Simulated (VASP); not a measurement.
# NbRu (P4/mmm) in VASP: notebook

NbRu is run at these levels: PBEsol; tasks: single point.

Program: VASP 6.6.1. These are calculated values, not measurements. Logs are shortened: lines on timing, memory, paths and dates and some standing lists are left out, and cuts for length are marked.

### 1 The cell of the first run

The structure is tetragonal, space group P4/mmm (No. 123). Conventional cell: a = 3.574 Å, b = 3.574 Å, c = 2.527 Å, α = 90.00°, β = 90.00°, γ = 90.00°. Within 3.3 Å of Nb (site symmetry 4/mmm) lie 2 Nb at 2.53 Å and 8 Ru at 2.83 Å. Ru (site symmetry 4/mmm) has 2 Ru at 2.53 Å and 8 Nb at 2.83 Å within 3.3 Å.

### 2 Single point, PBEsol

The input, INCAR:

```
PREC     = Accurate       # precision mode
ENCUT    = 520            # plane-wave cutoff, eV
EDIFF    = 1E-6           # SCF threshold, eV
ISMEAR   = 0              # smearing method
SIGMA    = 0.15           # smearing width, eV
LREAL    = F              # projectors in reciprocal space
LASPH    = T              # aspherical terms in the spheres
NELM     = 80             # most SCF steps
ALGO     = Fast           # electronic algorithm
ISIF     = 2              # what is computed and relaxed
LWAVE    = F              # write WAVECAR
LCHARG   = T              # write CHGCAR
GGA      = PS             # functional
LELF     = T              # ELF
LVHAR    = T            
NBANDS   = 20             # bands
```

The input, KPOINTS:

```
Automatic mesh
0
Gamma
  16 16 16
```

The input, POSCAR:

```
NbRu
1.0
    3.5740990808      0.0000000000      0.0000000000
    0.0000000000      3.5740990808      0.0000000000
    0.0000000000      0.0000000000      2.5268880501
Nb Ru
1 1
Direct
    0.0000000000      0.0000000000      0.0000000000
    0.5000000000      0.5000000000      0.5000000000
```

Potentials or basis: VASP PAW PBE potentials, release 64 (Nb_sv, Ru_pv).

Run with:

```console
$ cat potpaw_PBE.64/Nb_sv/POTCAR potpaw_PBE.64/Ru_pv/POTCAR > POTCAR
$ mpirun -np 1 vasp_std > vasp.out
```

OUTCAR:

```text
PREC = Accurate
   ENCUT = 520
   EDIFF = 1E-6
   ISMEAR = 0
   LREAL = F
   LASPH = T
   NELM = 80
   ISIF = 2
   GGA = PS

 ion  position               nearest neighbor table
   1  0.000  0.000  0.000-   2 2.83   2 2.83   2 2.83   2 2.83   2 2.83   2 2.83   2 2.83   2 2.83

   2  0.500  0.500  0.500-   1 2.83   1 2.83   1 2.83   1 2.83   1 2.83   1 2.83   1 2.83   1 2.83

  LATTYP: Found a simple tetragonal cell.
 ALAT       =     3.5740990808
 C/A-ratio  =     0.7070000000

  Lattice vectors:

 A1 = (   3.5740990808,   0.0000000000,   0.0000000000)
 A2 = (   0.0000000000,   3.5740990808,   0.0000000000)
 A3 = (   0.0000000000,   0.0000000000,   2.5268880501)

Analysis of symmetry for initial positions (statically):
=====================================================================
 Subroutine PRICEL returns:
 Original cell was already a primitive cell.

 Routine SETGRP: Setting up the symmetry group for a
 simple tetragonal supercell.

 Subroutine GETGRP returns: Found 16 space group operations
 (whereof 16 operations were pure point group operations)
 out of a pool of 16 trial point group operations.

The static configuration has the point symmetry D_4h.

Analysis of symmetry for dynamics (positions and initial velocities):
=====================================================================
 Subroutine PRICEL returns:
 Original cell was already a primitive cell.

 Routine SETGRP: Setting up the symmetry group for a
 simple tetragonal supercell.

 Subroutine GETGRP returns: Found 16 space group operations
 (whereof 16 operations were pure point group operations)
 out of a pool of 16 trial point group operations.

The dynamic configuration has the point symmetry D_4h.

 Subroutine INISYM returns: Found 16 space group operations
 (whereof 16 operations are pure point group operations),
 and found     1 'primitive' translations

----------------------------------------------------------------------------------------

                                     Primitive cell

  volume of cell :      32.2789

  direct lattice vectors                    reciprocal lattice vectors
     3.574099081  0.000000000  0.000000000     0.279790789  0.000000000  0.000000000
     0.000000000  3.574099081  0.000000000     0.000000000  0.279790789  0.000000000
     0.000000000  0.000000000  2.526888050     0.000000000  0.000000000  0.395743690

  length of vectors
[... 80 lines left out ...]
   ENCUT  =  520.0 eV  38.22 Ry    6.18 a.u.   6.65  6.65  4.70*2*pi/ulx,y,z
   NELM   =     80;   NELMIN=  2; NELMDL= -5     # of ELM steps
   EDIFF  = 0.1E-05   stopping-criterion for ELM
   LREAL  =      F    real-space projection
   EDIFFG = 0.1E-04   stopping-criterion for IOM
   NSW    =      0    number of steps for IOM
   IBRION =     -1    ionic relax: 0-MD 1-quasi-New 2-CG
   NFREE  =      0    steps in history (QN), initial steepest desc. (CG)
   ISIF   =      2    stress and relaxation
   ISYM   =      2    0-nonsym 1-usesym 2-fastsym
   POTIM  = 0.5000    time-step for ionic-motion
   TEBEG  =    0.0;   TEEND  =   0.0 temperature during run
   PSTRESS=    0.0 pullay stress
   NELECT =      27.0000    total number of electrons
   NUPDOWN=      -1.0000    fix difference up-down
   EMIN   =  10.00;   EMAX   =-10.00  energy-range for DOS
   EFERMI =   0.00;   METHOD = LEGACY
   ISMEAR =     0;   SIGMA  =   0.15  broadening in eV -4-tet -1-fermi 0-gaus
   EFERMI_NEDOS =   21; number of points for ismear=-14 and -15
   IALGO  =     68    algorithm
   IMIX   =      4    mixing-type and parameters
     AMIX     =   0.40;   BMIX     =  1.00
     AMIX_MAG =   1.60;   BMIX_MAG =  1.00
  volume/ion in A,a.u.               =      16.14       108.91
  Fermi-wavevector in a.u.,A,eV,Ry     =   1.542492  2.914888 32.372107  2.379283
  Thomas-Fermi vector in A             =   2.648289
   LORBIT       =      0    0 simple, 1 ext, 2 COOP (PROOUT), +10 PAW based schemes
   GGA     = PS    functional components
   LHFCALC =     F    Hartree Fock is set to
   AEXX    =    0.0000 exact exchange contribution
   IVDW    =     0    specifies the selected vdW correction
   LEPSILON=     F    determine dielectric tensor
   LRPA    =     F    only Hartree local field effects (RPA)
 non-spin polarized calculation
 RMM-DIIS sequential band-by-band and
 Gauss-broadening in eV      SIGMA  =   0.15
  energy-cutoff  :      520.00
  volume of cell :       32.28
 maximum number of plane-waves:       889
 NGX is ok and might be reduce to    28
   NGX = 13   NGY = 13   NGZ =  9

 number of electron      27.0000005 magnetization

 Free energy of the ion-electron system (eV)
  ---------------------------------------------------
  ext. energy  EPLUGINS =         0.00000000
  ---------------------------------------------------
  free energy    TOTEN  =       -20.50963227 eV

  energy without entropy =      -20.47581820  energy(sigma->0) =      -20.49272523

 E-fermi :  11.6544     XC(G=0): -13.1700

 val. band max:       11.6532206916   @ k =   0.0625   0.0000   0.4375
 cond. band min:      11.6570886635   @ k =   0.3750   0.0000   0.0000
 fundamental gap:      0.0038679719
 Fermi energy:        11.6543838094

 k-point     1 :       0.0000    0.0000    0.0000
  band No.  band energies     occupation
      1     -43.3708      2.00000
      2     -30.8143      2.00000
      3     -30.8143      2.00000
      4     -30.4149      2.00000
      5     -19.3953      2.00000
      6     -19.3953      2.00000
[... 541 lines left out ...]
     19      15.9291      0.00000
     20      23.7746      0.00000

 [... further k-points ...]

------------------------ aborting loop because EDIFF is reached ----------------------------------------

  FORCE on cell =-STRESS in cart. coord.  units (eV):
  Direction    XX          YY          ZZ          XY          YZ          ZX
  --------------------------------------------------------------------------------------
  -------------------------------------------------------------------------------------
  Total       -2.4671835     -2.4671835      5.0859140      0.0000000      0.0000000      0.0000000
  in kB     -122.4596078   -122.4596078    252.4413065      0.0000000      0.0000000      0.0000000
  external PRESSURE =       2.5073637 kB  Pullay stress =       0.0000000 kB

 VOLUME and BASIS-vectors are now :
 -----------------------------------------------------------------------------
  energy-cutoff  :      520.00
  volume of cell :       32.28
      direct lattice vectors                 reciprocal lattice vectors
     3.574099081  0.000000000  0.000000000     0.279790789  0.000000000  0.000000000
     0.000000000  3.574099081  0.000000000     0.000000000  0.279790789  0.000000000
     0.000000000  0.000000000  2.526888050     0.000000000  0.000000000  0.395743690

 POSITION                                       TOTAL-FORCE (eV/Angst)
 -----------------------------------------------------------------------------------
      0.00000      0.00000      0.00000         0.000000      0.000000      0.000000
      1.78705      1.78705      1.26344         0.000000      0.000000      0.000000
 -----------------------------------------------------------------------------------
    total drift:                                0.000000      0.000000      0.000000

  FREE ENERGIE OF THE ION-ELECTRON SYSTEM (eV)
  ---------------------------------------------------
  free  energy   TOTEN  =       -20.5096322650 eV

  energy  without entropy=      -20.4758182046  energy(sigma->0) =      -20.49272523
```

OSZICAR:

```text
N       E                     dE             d eps       ncg     rms          rms(c)
DAV:   1     0.293247198439E+03    0.29325E+03   -0.15813E+04 16200   0.142E+03
DAV:   2    -0.104348160373E+02   -0.30368E+03   -0.29694E+03 17848   0.499E+02
DAV:   3    -0.211195637626E+02   -0.10685E+02   -0.10164E+02 25192   0.855E+01
[... 12 lines left out ...]
RMM:  16    -0.205096202977E+02   -0.11150E-04   -0.15504E-04 26097   0.650E-02    0.221E-02
RMM:  17    -0.205096264114E+02   -0.61137E-05   -0.56849E-05 21908   0.320E-02    0.171E-02
RMM:  18    -0.205096300094E+02   -0.35980E-05   -0.34463E-05 19947   0.221E-02    0.223E-02
RMM:  19    -0.205096316618E+02   -0.16524E-05   -0.15856E-05 17850   0.165E-02    0.253E-02
RMM:  20    -0.205096322650E+02   -0.60319E-06   -0.86309E-06 16546   0.140E-02
   1 F= -.20509632E+02 E0= -.20492725E+02  d E =-.338141E-01
```

Run time: 5.3 min. Hardware: 1 thread of Intel Xeon 6975P-C (Granite Rapids), shared host; peak memory 0.35 GiB.

Results:

```
Free energy            : -20.5096 eV
Pressure               : 0.3 GPa
Band gap on the k mesh : zero (an odd number of electrons rules out a gap without spin polarisation)
```

Stress tensor (GPa, compression positive):
```
-12.25   0.00   0.00
  0.00 -12.25   0.00
  0.00   0.00  25.24
```

Levels at points of the mesh, in eV from the Fermi level:
```
           k point  band 11  band 12  band 13  band 14  band 15  band 16  band 17  band 18
(0.00, 0.00, 0.00)    -3.42    -1.90     0.26     0.26     2.52     4.22     4.73     4.73
(0.50, 0.00, 0.00)    -2.74    -2.03    -0.69    -0.14     0.35     0.57     2.23     3.63
(0.50, 0.50, 0.00)    -1.64    -0.69    -0.20    -0.20     0.07     0.07     1.99     4.80
(0.00, 0.00, 0.50)    -2.13    -1.82    -1.82    -1.79    -1.09    -0.40     1.61     5.90
(0.50, 0.00, 0.50)    -4.04    -0.26     2.04     2.66     2.78     3.05     3.36     3.96
(0.50, 0.50, 0.50)    -3.24    -1.82    -0.74    -0.12     0.90     2.96     4.45    10.03
```

Caveat: the stress differs along the axes, from -12 to 25 GPa; the PAW data sets were made with another functional, which shifts forces and pressure a little.

[end of part 1 of 2]
